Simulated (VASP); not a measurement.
# RbBa3 (Fm-3m) in VASP: single point with r2SCAN

Aim: the single point of RbBa3 with r2SCAN.

Program: VASP 6.6.1. These are calculated values, not measurements. Logs are shortened: lines on timing, memory, paths and dates and some standing lists are left out, and cuts for length are marked.

### Step 1. The cell of the first run

The structure is cubic, space group Fm-3m (No. 225). Conventional cell: a = 10.362 Å, b = 10.362 Å, c = 10.362 Å, α = 90.00°, β = 90.00°, γ = 90.00°. Rb (site symmetry m-3m) has 14 Ba at 4.49 to 5.18 Å within 5.9 Å. Ba (site symmetry -43m) has 4 Rb at 4.49 Å and 10 Ba at 4.49 to 5.18 Å within 5.9 Å. Ba (site symmetry m-3m) has 8 Ba at 4.49 Å and 6 Rb at 5.18 Å within 5.9 Å.

### Step 2. Single point, r2SCAN

File POSCAR:

```
RbBa3
1.0
    0.0000000000     10.3623100000     10.3623100000
    5.1811550000      0.0000000000      5.1811550000
    5.1811550000      5.1811550000      0.0000000000
Rb Ba
2 6
Direct
    0.0000000000      0.0000000000      0.0000000000
    0.5000000000      0.0000000000      0.0000000000
    0.1250000000      0.2500000000      0.2500000000
    0.3750000000      0.7500000000      0.7500000000
    0.2500000000      0.5000000000      0.5000000000
    0.6250000000      0.2500000000      0.2500000000
    0.8750000000      0.7500000000      0.7500000000
    0.7500000000      0.5000000000      0.5000000000
```

File INCAR.step1:

```
PREC = Accurate ; ENCUT = 550
ISMEAR = 1 ; SIGMA = 0.15
LREAL = F ; LASPH = T
NELM = 120 ; NBANDS = 49
GGA = PE ; ALGO = Normal
EDIFF = 1E-5 ; LWAVE = T
LCHARG = F ; GGA_COMPAT = F
```

File INCAR.step2:

```
PREC = Accurate ; ENCUT = 550
EDIFF = 1E-6 ; ISMEAR = 1
SIGMA = 0.15 ; LREAL = F
LASPH = T ; NELM = 120
ALGO = Normal ; ISIF = 2
LWAVE = F ; LCHARG = F
METAGGA = R2SCAN ; LMIXTAU = T
NBANDS = 49 ; ISTART = 1
GGA_COMPAT = F
```

File KPOINTS:

```
Automatic mesh
0
Gamma
  2 4 4
```

Potentials or basis: VASP PAW PBE potentials, release 64 (Rb_sv, Ba_sv).

Started as:

```
cat potpaw_PBE.64/Rb_sv/POTCAR potpaw_PBE.64/Ba_sv/POTCAR > POTCAR
cp INCAR.step1 INCAR
mpirun -np 1 vasp_std > vasp.out
cp INCAR.step2 INCAR
mpirun -np 1 vasp_std > vasp.out
```

OUTCAR:

```text
PREC = Accurate
   ENCUT = 550
   EDIFF = 1E-6
   ISMEAR = 1
   LREAL = F
   LASPH = T
   NELM = 120
   ISIF = 2
   METAGGA = R2SCAN
   ISTART = 1

 ion  position               nearest neighbor table
   1  0.000  0.000  0.000-   7 4.49   7 4.49   3 4.49   4 4.49   6 4.49   7 4.49   3 4.49   3 4.49
                             5 5.18   8 5.18   8 5.18   5 5.18   8 5.18   5 5.18
   2  0.500  0.000  0.000-   4 4.49   4 4.49   3 4.49   4 4.49   6 4.49   7 4.49   6 4.49   6 4.49
                             5 5.18   8 5.18   5 5.18   5 5.18   8 5.18   8 5.18
   3  0.125  0.250  0.250-   1 4.49   1 4.49   1 4.49   2 4.49   5 4.49   8 4.49   5 4.49   5 4.49

   4  0.375  0.750  0.750-   5 4.49   5 4.49   1 4.49   2 4.49   5 4.49   8 4.49   2 4.49   2 4.49

   5  0.250  0.500  0.500-   3 4.49   3 4.49   3 4.49   4 4.49   6 4.49   7 4.49   4 4.49   4 4.49
                             2 5.18   1 5.18   1 5.18   2 5.18   1 5.18   2 5.18
   6  0.625  0.250  0.250-   2 4.49   2 4.49   1 4.49   2 4.49   5 4.49   8 4.49   8 4.49   8 4.49

   7  0.875  0.750  0.750-   8 4.49   8 4.49   1 4.49   2 4.49   5 4.49   8 4.49   1 4.49   1 4.49

   8  0.750  0.500  0.500-   6 4.49   6 4.49   3 4.49   4 4.49   6 4.49   7 4.49   7 4.49   7 4.49
                             2 5.18   2 5.18   1 5.18   2 5.18   1 5.18   1 5.18

  LATTYP: Found a trigonal (rhomboedric) cell.
 ALAT       =    12.6911860283
 COS(alpha) =     0.8333333333

  Lattice vectors:

 A1 = (   5.1811550000,  -5.1811550000, -10.3623100000)
 A2 = (  10.3623100000,  -5.1811550000,  -5.1811550000)
 A3 = (   5.1811550000, -10.3623100000,  -5.1811550000)

Analysis of symmetry for initial positions (statically):
=====================================================================
 Subroutine PRICEL returns following result:

  LATTYP: Found a face centered cubic cell.
 ALAT       =    10.3623100000

  Lattice vectors:

 A1 = (   0.0000000000,   5.1811550000,   5.1811550000)
 A2 = (   5.1811550000,   0.0000000000,   5.1811550000)
 A3 = (   5.1811550000,   5.1811550000,   0.0000000000)

   2 primitive cells build up your supercell.

 Routine SETGRP: Setting up the symmetry group for a
 trigonal (rhombohedral) supercell.

 Subroutine GETGRP returns: Found 12 space group operations
 (whereof 12 operations were pure point group operations)
 out of a pool of 12 trial point group operations.

The static configuration has the point symmetry D_3d.

Analysis of symmetry for dynamics (positions and initial velocities):
=====================================================================
 Subroutine PRICEL returns following result:

  LATTYP: Found a face centered cubic cell.
 ALAT       =    10.3623100000

  Lattice vectors:

 A1 = (   0.0000000000,   5.1811550000,   5.1811550000)
 A2 = (   5.1811550000,   0.0000000000,   5.1811550000)
 A3 = (   5.1811550000,   5.1811550000,   0.0000000000)

   2 primitive cells build up your supercell.

 Routine SETGRP: Setting up the symmetry group for a
 trigonal (rhombohedral) supercell.

 Subroutine GETGRP returns: Found 12 space group operations
 (whereof 12 operations were pure point group operations)
 out of a pool of 12 trial point group operations.

The dynamic configuration has the point symmetry D_3d.

 Subroutine INISYM returns: Found 12 space group operations
 (whereof 12 operations are pure point group operations),
 and found     2 'primitive' translations

----------------------------------------------------------------------------------------

                                     Primitive cell

  volume of cell :     278.1697

  direct lattice vectors                    reciprocal lattice vectors
     0.000000000  5.181155000  5.181155000    -0.096503579  0.096503579  0.096503579
     5.181155000  0.000000000  5.181155000     0.096503579 -0.096503579  0.096503579
     5.181155000  5.181155000  0.000000000     0.096503579  0.096503579 -0.096503579

  length of vectors
     7.327259670  7.327259670  7.327259670     0.167149102  0.167149102  0.167149102

  position of ions in fractional coordinates (direct lattice)
     0.000000000  0.000000000  0.000000000
     0.250000000  0.250000000  0.250000000
     0.750000000  0.750000000  0.750000000
     0.500000000  0.500000000  0.500000000

  ion indices of the primitive-cell ions
   primitive index   ion index
                 1           1
                 2           3
                 3           7
                 4           5

----------------------------------------------------------------------------------------

 KPOINTS: Automatic mesh

Automatic generation of k-mesh.
 Grid dimensions read from file:
 generate k-points for:    2    4    4

 Generating k-lattice:

  Cartesian coordinates                     Fractional coordinates (reciprocal lattice)
    -0.024125895  0.024125895  0.024125895     0.500000000  0.000000000  0.000000000
     0.024125895 -0.024125895  0.024125895     0.000000000  0.250000000  0.000000000
     0.024125895  0.024125895 -0.024125895     0.000000000  0.000000000  0.250000000

  Length of vectors
     0.041787275  0.041787275  0.041787275

  Shift w.r.t. Gamma in fractional coordinates (k-lattice)
     0.000000000  0.000000000  0.000000000

 -----------------------------------------------------------------------------
|                                                                             |
|           W    W    AA    RRRRR   N    N  II  N    N   GGGG   !!!           |
|           W    W   A  A   R    R  NN   N  II  NN   N  G    G  !!!           |
|           W    W  A    A  R    R  N N  N  II  N N  N  G       !!!           |
|           W WW W  AAAAAA  RRRRR   N  N N  II  N  N N  G  GGG   !            |
|           WW  WW  A    A  R   R   N   NN  II  N   NN  G    G                |
|           W    W  A    A  R    R  N    N  II  N    N   GGGG   !!!           |
|                                                                             |
|     Your reciprocal lattice and k-lattice belong to different lattice       |
|     classes:                                                                |
|                                                                             |
|        The reciprocal lattice is rhombohedral (trigonal),                   |
|        whereas your k-lattice is body-centered cubic.                       |
|                                                                             |
|     Results are often still useful ...                                      |
|                                                                             |
 -----------------------------------------------------------------------------

 Subroutine IBZKPT returns following result:
 ===========================================

 Found      8 irreducible k-points:

 Following reciprocal coordinates:
            Coordinates               Weight
  0.000000  0.000000  0.000000      1.000000
  0.500000  0.000000  0.000000      1.000000
  0.000000  0.250000  0.000000      6.000000
  0.500000  0.250000  0.000000      6.000000
  0.000000  0.500000  0.000000      3.000000
  0.500000  0.500000  0.000000      3.000000
  0.000000  0.500000  0.250000      6.000000
  0.500000  0.500000  0.250000      6.000000
   k-points           NKPTS =      8   k-points in BZ     NKDIM =      8   number of bands    NBANDS=     49
   number of dos      NEDOS =    301   number of ions     NIONS =      8
   total plane-waves  NPLWV = 351232
   dimension x,y,z NGX =   112 NGY =   56 NGZ =   56
   dimension x,y,z NGXF=   224 NGYF=  112 NGZF=  112
   ions per type =               2   6
   NGX,Y,Z   is equivalent  to a cutoff of  12.71, 12.71, 12.71 a.u.
   NGXF,Y,Z  is equivalent  to a cutoff of  25.41, 25.41, 25.41 a.u.
 SYSTEM =  unknown system
   PREC   = accura    normal or accurate (medium, high low for compatibility)
   ISTART =      1    job   : 0-new  1-cont  2-samecut
   ICHARG =      0    charge: 1-file 2-atom 10-const
   ISPIN  =      1    spin polarized calculation?
   LNONCOLLINEAR =      F non collinear calculations
   LSORBIT =      F    spin-orbit coupling
   LASPH  =      T    aspherical Exc in radial PAW
   ENCUT  =  550.0 eV  40.42 Ry    6.36 a.u.  28.02 14.01 14.01*2*pi/ulx,y,z
   NELM   =    120;   NELMIN=  2; NELMDL=  0     # of ELM steps
   EDIFF  = 0.1E-05   stopping-criterion for ELM
   LREAL  =      F    real-space projection
   EDIFFG = 0.1E-04   stopping-criterion for IOM
   NSW    =      0    number of steps for IOM
   IBRION =     -1    ionic relax: 0-MD 1-quasi-New 2-CG
   NFREE  =      0    steps in history (QN), initial steepest desc. (CG)
   ISIF   =      2    stress and relaxation
   ISYM   =      2    0-nonsym 1-usesym 2-fastsym
   POTIM  = 0.5000    time-step for ionic-motion
   TEBEG  =    0.0;   TEEND  =   0.0 temperature during run
   PSTRESS=    0.0 pullay stress
   NELECT =      78.0000    total number of electrons
   NUPDOWN=      -1.0000    fix difference up-down
   EMIN   =  10.00;   EMAX   =-10.00  energy-range for DOS
   EFERMI =   0.00;   METHOD = LEGACY
   ISMEAR =     1;   SIGMA  =   0.15  broadening in eV -4-tet -1-fermi 0-gaus
   EFERMI_NEDOS =   21; number of points for ismear=-14 and -15
   IALGO  =     38    algorithm
   IMIX   =      4    mixing-type and parameters
     AMIX     =   0.40;   BMIX     =  1.00
     AMIX_MAG =   1.60;   BMIX_MAG =  1.00
  volume/ion in A,a.u.               =      69.54       469.30
  Fermi-wavevector in a.u.,A,eV,Ry     =   0.850472  1.607158  9.841119  0.723302
  Thomas-Fermi vector in A             =   1.966454
   LORBIT       =      0    0 simple, 1 ext, 2 COOP (PROOUT), +10 PAW based schemes
   METAGGA = R2SCAN    functional components
   LHFCALC =     F    Hartree Fock is set to
   AEXX    =    0.0000 exact exchange contribution
   IVDW    =     0    specifies the selected vdW correction
   LEPSILON=     F    determine dielectric tensor
   LRPA    =     F    only Hartree local field effects (RPA)
 non-spin polarized calculation
 Methfessel and Paxton  Order N= 1 SIGMA  =   0.15
  energy-cutoff  :      550.00
  volume of cell :      556.34
 maximum number of plane-waves:     16320
   NGX = 57   NGY = 29   NGZ = 29

 number of electron      78.0000003 magnetization

 Free energy of the ion-electron system (eV)
  ---------------------------------------------------
  ext. energy  EPLUGINS =         0.00000000
  ---------------------------------------------------
  free energy    TOTEN  =      -185.25752030 eV

  energy without entropy =     -185.23832384  energy(sigma->0) =     -185.25112148

 E-fermi :   1.1406     XC(G=0):  -7.2682

 val. band max:        1.1278397699   @ k =   0.5000   0.2500   0.0000
 cond. band min:       1.1413930723   @ k =   0.5000   0.0000   0.0000
 fundamental gap:      0.0135533024
 Fermi energy:         1.1405789616

 k-point     1 :       0.0000    0.0000    0.0000
  band No.  band energies     occupation
      1     -29.1372      2.00000
      2     -29.1320      2.00000
      3     -29.1314      2.00000
      4     -29.1283      2.00000
      5     -29.0111      2.00000
      6     -29.0090      2.00000
[... 41 lines left out ...]
     48       1.9283     -0.00000
     49       2.0491     -0.00000

 k-point     2 :       0.5000    0.0000    0.0000
  band No.  band energies     occupation
      1     -29.1353      2.00000
      2     -29.1353      2.00000
      3     -29.1292      2.00000
      4     -29.1292      2.00000
      5     -29.0100      2.00000
      6     -29.0100      2.00000
[... 41 lines left out ...]
     48       1.9074     -0.00000
     49       1.9074     -0.00000

 k-point     3 :       0.0000    0.2500    0.0000
  band No.  band energies     occupation
      1     -29.1353      2.00000
      2     -29.1324      2.00000
      3     -29.1306      2.00000
      4     -29.1292      2.00000
      5     -29.0114      2.00000
      6     -29.0100      2.00000
[... 249 lines left out ...]
     48       2.1599     -0.00000
     49       2.2113     -0.00000

 k-point     8 :       0.5000    0.5000    0.2500
  band No.  band energies     occupation
      1     -29.1331      2.00000
      2     -29.1313      2.00000
      3     -29.1313      2.00000
      4     -29.1303      2.00000
      5     -29.0118      2.00000
      6     -29.0111      2.00000
[... 41 lines left out ...]
     48       2.1985     -0.00000
     49       2.2869     -0.00000

------------------------ aborting loop because EDIFF is reached ----------------------------------------

  FORCE on cell =-STRESS in cart. coord.  units (eV):
  Direction    XX          YY          ZZ          XY          YZ          ZX
  --------------------------------------------------------------------------------------
  -------------------------------------------------------------------------------------
  Total        1.1550256      1.1550256      1.1550256     -0.0002397      0.0002397     -0.0002397
  in kB        3.3263080      3.3263080      3.3263080     -0.0006903      0.0006903     -0.0006903
  external PRESSURE =       3.3263080 kB  Pullay stress =       0.0000000 kB

 VOLUME and BASIS-vectors are now :
 -----------------------------------------------------------------------------
  energy-cutoff  :      550.00
  volume of cell :      556.34
      direct lattice vectors                 reciprocal lattice vectors
     0.000000000 10.362310000 10.362310000    -0.048251789  0.048251789  0.048251789
     5.181155000  0.000000000  5.181155000     0.096503579 -0.096503579  0.096503579
     5.181155000  5.181155000  0.000000000     0.096503579  0.096503579 -0.096503579

 POSITION                                       TOTAL-FORCE (eV/Angst)
 -----------------------------------------------------------------------------------
      0.00000      0.00000      0.00000         0.000000      0.000000      0.000000
      0.00000      5.18116      5.18116         0.000000      0.000000      0.000000
      2.59058      2.59058      2.59058         0.000015     -0.000015     -0.000015
      7.77173      7.77173      7.77173        -0.000015      0.000015      0.000015
      5.18116      5.18116      5.18116         0.000000      0.000000      0.000000
      2.59058      7.77173      7.77173         0.000015     -0.000015     -0.000015
      7.77173     12.95289     12.95289        -0.000015      0.000015      0.000015
      5.18116     10.36231     10.36231         0.000000      0.000000      0.000000
 -----------------------------------------------------------------------------------
    total drift:                                0.000000      0.000000      0.000000

  FREE ENERGIE OF THE ION-ELECTRON SYSTEM (eV)
  ---------------------------------------------------
  free  energy   TOTEN  =      -185.2575203049 eV

  energy  without entropy=     -185.2383238373  energy(sigma->0) =     -185.25112148
```

It took 29 min on 1 thread of AMD EPYC 7R13 (Zen 3), shared host; peak memory 0.87 GiB.

What came out:

```
Free energy            : -185.2575 eV
Pressure               : 0.3 GPa
Band gap on the k mesh : zero (bands 39 and 40 overlap by 0.46 eV)
```

Levels at points of the mesh, in eV from the Fermi level:
```
           k point  band 34  band 35  band 36  band 37  band 38  band 39  band 40  band 41  band 42  band 43
(0.00, 0.00, 0.00)    -1.41    -1.12    -0.18    -0.18     0.26     0.26     0.52     0.52     0.52     0.58
(0.50, 0.00, 0.00)    -2.29    -0.02    -0.02     0.00     0.00     0.00     0.00     0.45     0.45     0.61
(0.00, 0.50, 0.00)    -1.12    -1.01    -0.83    -0.58    -0.54     0.26     0.27     0.58     0.61     0.61
(0.50, 0.50, 0.00)    -1.40    -0.76    -0.76    -0.22    -0.22    -0.20    -0.20     0.45     0.45     0.77
```

Caveat: the PAW data sets were made with another functional, which shifts forces and pressure a little; spin-orbit coupling is left out, which moves the levels of the heavy elements.
